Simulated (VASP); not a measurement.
# Yb2P2RuPt: phonons from a supercell, part 3 of 3

Wanted: whether Yb2P2RuPt is dynamically stable, and its vibrational spectrum. The cell is invented: it takes the structure of a Materials Project entry for YbPPt (space group 187 there), with some of its atoms replaced by other elements, volume scaled by an estimate. It may not be a known or stable phase.

VASP 6.6.1; PBE, 4f electrons in the core; plane waves and PAW (Pt, Yb_2, Ru, P); invented cell.

Still holding for the runs below: The data set Yb_2 holds the 4f electrons frozen in the core, so no f bands or f moments appear.

So far. Step 2 (Relax the host): The run ended after 10 ionic steps, 0.042 eV below its first step, once forces and stress met EDIFFG = -0.02. Step 3 (Tight relaxation): The run ended after 9 ionic steps, 0.011 eV below its first step, once forces and stress met EDIFFG = -0.002.

## (4) Force constants in the supercell (continued)

OUTCAR, selected parts (step 4):

```text
  LATTYP: Found a hexagonal cell.
 ALAT       =     8.0098202960
 C/A-ratio  =     1.0495949169

The static configuration has the point symmetry D_3h.

 Found     15 irreducible k-points:

   k-points           NKPTS =     15   k-points in BZ     NKDIM =     15   number of bands    NBANDS=    112

   dimension x,y,z NGX =    50 NGY =   50 NGZ =   54
   dimension x,y,z NGXF=   100 NGYF=  100 NGZF=  108

   ENCUT  =  350.0 eV  25.72 Ry    5.07 a.u.  12.22 12.22 12.82*2*pi/ulx,y,z

   NELECT =     176.0000    total number of electrons

 E-fermi :   5.7652

 k-point     1 :       0.0000    0.0000    0.0000
  band No.  band energies     occupation
    ...
     85       5.2676      2.00244
     86       5.2676      2.00244
     87       5.6402      1.86188
     88       5.6403      1.86161
     89       5.6403      1.86161
     90       6.2339     -0.00453
     91       6.2341     -0.00451
     92       6.2341     -0.00451
     93       6.7164     -0.00000
     94       6.7164     -0.00000
    ...

 k-point     2 :       0.2000    0.0000    0.0000
  band No.  band energies     occupation
    ...
     84       4.9780      2.00000
     85       5.3160      2.00667
     86       5.3162      2.00670
     87       5.6481      1.82712
     88       5.6481      1.82700
     89       5.9815     -0.06329
     90       6.1095     -0.03527
     91       6.3405     -0.00037
     92       6.3407     -0.00037
     93       6.6183     -0.00000
    ...

  energy-cutoff  :      350.00
  volume of cell :      467.11
      direct lattice vectors                 reciprocal lattice vectors
     8.009820296  0.000000012  0.000000000     0.124846746  0.072080320  0.000000000
    -4.004911127  6.936707831  0.000000000    -0.000000000  0.144160605  0.000000000
     0.000000000  0.000000000  8.407066668     0.000000000  0.000000000  0.118947552

 POSITION                                       TOTAL-FORCE (eV/Angst)
 -----------------------------------------------------------------------------------
     -0.00000      2.31224      0.00000         0.000413     -0.000239      0.004190
     -2.00246      5.78059      0.00000        -0.000000      0.000477      0.004190
      4.00491      2.31224      0.00000        -0.000413     -0.000239      0.004190
      2.00245      5.78059      0.00000        -0.000000      0.000000     -0.000003
      0.00000      0.00000      2.07227         0.002400      0.001386     -0.005383
     -2.00246      3.46835      2.07227        -0.000000      0.000000     -0.000295
      4.00491      0.00000      2.07227        -0.002400      0.001386     -0.005383
      2.00245      3.46835      2.07227         0.000000     -0.002771     -0.005383
      0.00000      0.00000      6.33480        -0.002429     -0.001402     -0.005001
     -2.00246      3.46835      6.33480        -0.000000      0.000000      0.000070
      4.00491      0.00000      6.33480         0.002429     -0.001402     -0.005001
      2.00245      3.46835      6.33480        -0.000000      0.002804     -0.005001
     -0.00000      2.31224      4.20353         0.000017     -0.000010     -0.005387
     -2.00246      5.78059      4.20353        -0.000000      0.000020     -0.005387
      4.00491      2.31224      4.20353        -0.000017     -0.000010     -0.005387
      2.00245      5.78059      4.20353        -0.000000      0.000000     -0.000718
      2.00245      1.15612      4.20353        -0.000000      0.000000      0.002069
     -0.00000      4.62447      4.20353        -0.000100     -0.000058      0.001503
      6.00737      1.15612      4.20353        -0.000000      0.000115      0.001503
      4.00491      4.62447      4.20353         0.000100     -0.000058      0.001503
      2.00245      1.15612     -0.01500        -0.000000      0.000000      0.023881
     -0.00000      4.62447      0.00000        -0.000091     -0.000053      0.001745
      6.00737      1.15612      0.00000        -0.000000      0.000105      0.001745
      4.00491      4.62447      0.00000         0.000091     -0.000053      0.001745
 -----------------------------------------------------------------------------------
    total drift:                               -0.000024      0.000026      0.000048

  FREE ENERGIE OF THE ION-ELECTRON SYSTEM (eV)
  ---------------------------------------------------
  free  energy   TOTEN  =      -139.4618679346 eV

  energy  without entropy=     -139.4395172520  energy(sigma->0) =     -139.45441771

 Eigenvectors and eigenvalues of the dynamical matrix
 ----------------------------------------------------

   1 f  =   11.255416 THz    70.719868 2PiTHz  375.440282 cm-1    46.548641 meV
             X         Y         Z           dx          dy          dz
     -0.000000  2.312236  0.000000    -0.076050    0.131723    0.000000
     -2.002456  5.780590  0.000000    -0.076050    0.131723    0.000000
      4.004910  2.312236  0.000000     0.076050   -0.131723   -0.000000
      2.002454  5.780590  0.000000     0.076050   -0.131723   -0.000000
      0.000000  0.000000  2.072270     0.005368   -0.009297    0.000000
     -2.002456  3.468354  2.072270     0.005368   -0.009297    0.000000
      4.004910  0.000000  2.072270    -0.005368    0.009297   -0.000000
      2.002455  3.468354  2.072270    -0.005368    0.009297   -0.000000
[...]
-2.002456  3.468354  6.334796    -0.010736   -0.000000    0.000000
      4.004910  0.000000  6.334796     0.010736    0.000000   -0.000000
      2.002455  3.468354  6.334796    -0.010736   -0.000000    0.000000
     -0.000000  2.312236  4.203533     0.006666   -0.000000   -0.000000
     -2.002456  5.780590  4.203533    -0.006666    0.000000   -0.000000
      4.004910  2.312236  4.203533     0.006666   -0.000000    0.000000
      2.002454  5.780590  4.203533    -0.006666    0.000000   -0.000000
      2.002455  1.156118  4.203533    -0.005383   -0.000000    0.000000
     -0.000001  4.624472  4.203533     0.005383    0.000000   -0.000000
      6.007365  1.156118  4.203533    -0.005383   -0.000000    0.000000
      4.004910  4.624472  4.203533     0.005383    0.000000   -0.000000
      2.002455  1.156118  0.000000    -0.475985    0.000003   -0.000000
     -0.000001  4.624472  0.000000     0.475985   -0.000003   -0.000000
      6.007365  1.156118  0.000000    -0.475985    0.000003   -0.000000
      4.004910  4.624472  0.000000     0.475985   -0.000003    0.000000

   3 f  =   11.255415 THz    70.719859 2PiTHz  375.440237 cm-1    46.548636 meV
             X         Y         Z           dx          dy          dz
     -0.000000  2.312236  0.000000    -0.076050   -0.131723   -0.000000
     -2.002456  5.780590  0.000000     0.076050    0.131723    0.000000
      4.004910  2.312236  0.000000     0.076050    0.131723    0.000000
      2.002454  5.780590  0.000000    -0.076050   -0.131723    0.000000
      0.000000  0.000000  2.072270     0.005368    0.009297    0.000000
     -2.002456  3.468354  2.072270    -0.005368   -0.009297   -0.000000
      4.004910  0.000000  2.072270    -0.005368   -0.009297   -0.000000
      2.002455  3.468354  2.072270     0.005368    0.009297    0.000000
      0.000000  0.000000  6.334796     0.005368    0.009297   -0.000000
     -2.002456  3.468354  6.334796    -0.005368   -0.009297    0.000000
      4.004910  0.000000  6.334796    -0.005368   -0.009297    0.000000
      2.002455  3.468354  6.334796     0.005368    0.009297   -0.000000
     -0.000000  2.312236  4.203533    -0.003333   -0.005773   -0.000000
     -2.002456  5.780590  4.203533     0.003333    0.005773    0.000000
      4.004910  2.312236  4.203533     0.003333    0.005773   -0.000000
      2.002454  5.780590  4.203533    -0.003333   -0.005773    0.000000
      2.002455  1.156118  4.203533    -0.002691   -0.004662    0.000000
     -0.000001  4.624472  4.203533     0.002691    0.004662    0.000000
      6.007365  1.156118  4.203533     0.002691    0.004662    0.000000
      4.004910  4.624472  4.203533    -0.002691   -0.004662   -0.000000
      2.002455  1.156118  0.000000    -0.237991   -0.412216    0.000000
     -0.000001  4.624472  0.000000     0.237991    0.412216   -0.000000
      6.007365  1.156118  0.000000     0.237991    0.412216    0.000000
      4.004910  4.624472  0.000000    -0.237991   -0.412216   -0.000000

   4 f  =   11.123391 THz    69.890325 2PiTHz  371.036378 cm-1    46.002627 meV
             X         Y         Z           dx          dy          dz
     -0.000000  2.312236  0.000000     0.051742   -0.029874    0.000000
     -2.002456  5.780590  0.000000    -0.051742    0.029874    0.000000
      4.004910  2.312236  0.000000    -0.051742    0.029874    0.000000
      2.002454  5.780590  0.000000     0.051742   -0.029874    0.000000
      0.000000  0.000000  2.072270    -0.006758    0.003902   -0.016459
     -2.002456  3.468354  2.072270     0.006758   -0.003902    0.016459
      4.004910  0.000000  2.072270     0.006758   -0.003902    0.016459
      2.002455  3.468354  2.072270    -0.006758    0.003902   -0.016459
      0.000000  0.000000  6.334796    -0.006758    0.003902    0.016459
     -2.002456  3.468354  6.334796     0.006758   -0.003902   -0.016459
      4.004910  0.000000  6.334796     0.006758   -0.003902   -0.016459
      2.002455  3.468354  6.334796    -0.006758    0.003902    0.016459
     -0.000000  2.312236  4.203533    -0.008691    0.005018    0.000000
     -2.002456  5.780590  4.203533     0.008691   -0.005018   -0.000000
      4.004910  2.312236  4.203533     0.008691   -0.005018   -0.000000
      2.002454  5.780590  4.203533    -0.008691    0.005018    0.000000
      2.002455  1.156118  4.203533     0.015051   -0.008690    0.000000
     -0.000001  4.624472  4.203533    -0.015051    0.008690   -0.000000
      6.007365  1.156118  4.203533    -0.015051    0.008690   -0.000000
      4.004910  4.624472  4.203533     0.015051   -0.008690    0.000000
      2.002455  1.156118  0.000000    -0.428980    0.247670   -0.000000
     -0.000001  4.624472  0.000000     0.428980   -0.247670    0.000000
      6.007365  1.156118  0.000000     0.428980   -0.247670    0.000000
      4.004910  4.624472  0.000000    -0.428980    0.247670    0.000000

   5 f  =   11.123390 THz    69.890321 2PiTHz  371.036355 cm-1    46.002624 meV
             X         Y         Z           dx          dy          dz
     -0.000000  2.312236  0.000000    -0.000001    0.059747   -0.000000
     -2.002456  5.780590  0.000000     0.000001   -0.059747   -0.000000
      4.004910  2.312236  0.000000    -0.000001    0.059747   -0.000000
      2.002454  5.780590  0.000000     0.000001   -0.059747   -0.000000
      0.000000  0.000000  2.072270    -0.000000    0.007804    0.016459
     -2.002456  3.468354  2.072270     0.000000   -0.007804   -0.016459
    [... 1824 further lines ...]
     -0.000001  4.624472  0.000000    -0.075604    0.072615   -0.000000
      6.007365  1.156118  0.000000    -0.075604    0.072615   -0.000000
      4.004910  4.624472  0.000000    -0.075604    0.072615   -0.000000

 ELASTIC MODULI CONTR FROM IONIC RELAXATION (kBar)
 Direction    XX          YY          ZZ          XY          YZ          ZX
 --------------------------------------------------------------------------------
 XX           0.0000      0.0000      0.0000      0.0000      0.0000      0.0000
 YY           0.0000      0.0000      0.0000      0.0000      0.0000      0.0000
 ZZ           0.0000      0.0000      0.0000      0.0000      0.0000      0.0000
 XY           0.0000      0.0000      0.0000      0.0000      0.0000      0.0000
 YZ           0.0000      0.0000      0.0000      0.0000      0.0000      0.0000
 ZX           0.0000      0.0000      0.0000      0.0000      0.0000      0.0000
 --------------------------------------------------------------------------------

[... 1 part as in an earlier step ...]

[... 7 further parts left out ...]
```

CONTCAR:

```
Yb2P2RuPt
   1.00000000000000
     8.0098202959999991    0.0000000122000000    0.0000000000000000
    -4.0049111269999997    6.9367078311999997    0.0000000000000000
     0.0000000000000000    0.0000000000000000    8.4070666679000006
  Pt              Yb              Ru              P
     4     8     4     8
Direct
     0.1666666650000010    0.3333333349999990    0.0000000000000000
     0.1666666650000010    0.8333333349999990    0.0000000000000000
     0.6666666650000010    0.3333333349999990    0.0000000000000000
     0.6666666650000010    0.8333333349999990    0.0000000000000000
     0.0000000000000000    0.0000000000000000    0.2464914898000004
     0.0000000000000000    0.5000000000000000    0.2464914898000004
     0.5000000000000000    0.0000000000000000    0.2464914898000004
     0.5000000000000000    0.5000000000000000    0.2464914898000004
     0.0000000000000000    0.0000000000000000    0.7535085101999996
     0.0000000000000000    0.5000000000000000    0.7535085101999996
     0.5000000000000000    0.0000000000000000    0.7535085101999996
     0.5000000000000000    0.5000000000000000    0.7535085101999996
     0.1666666650000010    0.3333333349999990    0.5000000000000000
     0.1666666650000010    0.8333333349999990    0.5000000000000000
     0.6666666650000010    0.3333333349999990    0.5000000000000000
     0.6666666650000010    0.8333333349999990    0.5000000000000000
     0.3333333349999990    0.1666666650000010    0.5000000000000000
     0.3333333349999990    0.6666666650000010    0.5000000000000000
     0.8333333349999990    0.1666666650000010    0.5000000000000000
     0.8333333349999990    0.6666666650000010    0.5000000000000000
     0.3333333349999990    0.1666666650000010   -0.0017842132806289
     0.3333333349999990    0.6666666650000010    0.0000000000000000
     0.8333333349999990    0.1666666650000010    0.0000000000000000
     0.8333333349999990    0.6666666650000010    0.0000000000000000
```

The last energy, forces, stress and levels in OUTCAR belong to the last displaced cell, not to the cell of POSCAR.

This step gave:

```yaml
electrons: 176
lowest_frequency: -107.8 cm⁻¹
highest_frequency: 384.1 cm⁻¹
dynamically_stable: no
```

No long-range dipole term. Phonon branches along the path, in cm⁻¹:

| point | branch 1 | branch 2 | branch 3 | branch 4 | branch 15 | branch 16 | branch 17 | branch 18 |
| --- | --- | --- | --- | --- | --- | --- | --- | --- |
| Γ | 0 | 0 | 0 | 59 | 316 | 316 | 353 | 353 |
| 0.53 of the way | 43 | 47 | 52 | 63 | 314 | 333 | 362 | 365 |
| M | 39 | 40 | 63 | 68 | 319 | 345 | 371 | 375 |
| 0.47 of the way | -83 | 39 | 66 | 67 | 310 | 351 | 368 | 380 |
| K | -108 | 37 | 65 | 70 | 303 | 357 | 367 | 384 |
| 0.47 of the way | -43 | 43 | 57 | 57 | 311 | 340 | 363 | 370 |
| Γ | 0 | 0 | 0 | 59 | 316 | 316 | 353 | 353 |
| 0.53 of the way | 20 | 20 | 30 | 50 | 316 | 316 | 353 | 353 |
| A | 33 | 33 | 39 | 39 | 316 | 316 | 353 | 353 |
| 0.47 of the way | 42 | 49 | 54 | 57 | 314 | 330 | 360 | 363 |
| L | 28 | 54 | 63 | 68 | 319 | 345 | 371 | 375 |
| 0.53 of the way | -89 | 44 | 67 | 69 | 309 | 353 | 368 | 381 |
| H | -108 | 42 | 70 | 70 | 303 | 357 | 367 | 384 |
| 0.53 of the way | -17 | 45 | 53 | 60 | 311 | 335 | 361 | 367 |
| A | 33 | 33 | 39 | 39 | 316 | 316 | 353 | 353 |
| jump to L | 28 | 54 | 63 | 68 | 319 | 345 | 371 | 375 |
| 0.47 of the way | 31 | 49 | 63 | 68 | 319 | 345 | 371 | 375 |
| M | 39 | 40 | 63 | 68 | 319 | 345 | 371 | 375 |
| jump to K | -108 | 37 | 65 | 70 | 303 | 357 | 367 | 384 |
| 0.53 of the way | -108 | 40 | 67 | 70 | 303 | 357 | 367 | 384 |
| H | -108 | 42 | 70 | 70 | 303 | 357 | 367 | 384 |

The density of states is left out, since its tetrahedron sum missed flat branches; the thermal sums count the modes directly.

## (5) What came out

```json
{
 "highest frequency": "384 cm⁻¹",
 "lowest frequency": "-108 cm⁻¹"
}
```

**Reading.** The spectrum reaches 384 cm⁻¹, and its lowest point lies at -108 cm⁻¹. Imaginary modes (printed as negative) make the structure unstable in the harmonic picture at these settings. Where their wave vectors fit the supercell they are computed directly; elsewhere they may come from the interpolation. Frequencies between the wave vectors that fit the supercell are interpolated.

Run times and hardware (VASP, PBE, Yb2P2RuPt, cutoff 350 eV), all on 4 MPI ranks of Intel Xeon 6975P-C (Granite Rapids), shared host:

| run | atoms | k-mesh | wall time |
| --- | --- | --- | --- |
| cell relaxation | 6 | 5×5×3 | 69 s |
| cell relaxation | 6 | 10×10×4 | 3.4 min |
| finite displacements | 24 | 5×5×4 | 1.6 h |

[Lines on the potential files, build, host, timing and source positions are cut from VASP's logs without a mark.]

[Logs are printed without paths, hosts, clocks, repeated set-up lines and the standing remarks that a program may print on its own settings, such as how far it seeks lower states.]

[Hosts, paths, dates, database ids (printed as entryN), source tags and the programs' standing remarks are cut or masked in the printed files.]

[Runs that stopped without an error message from VASP are left out.]
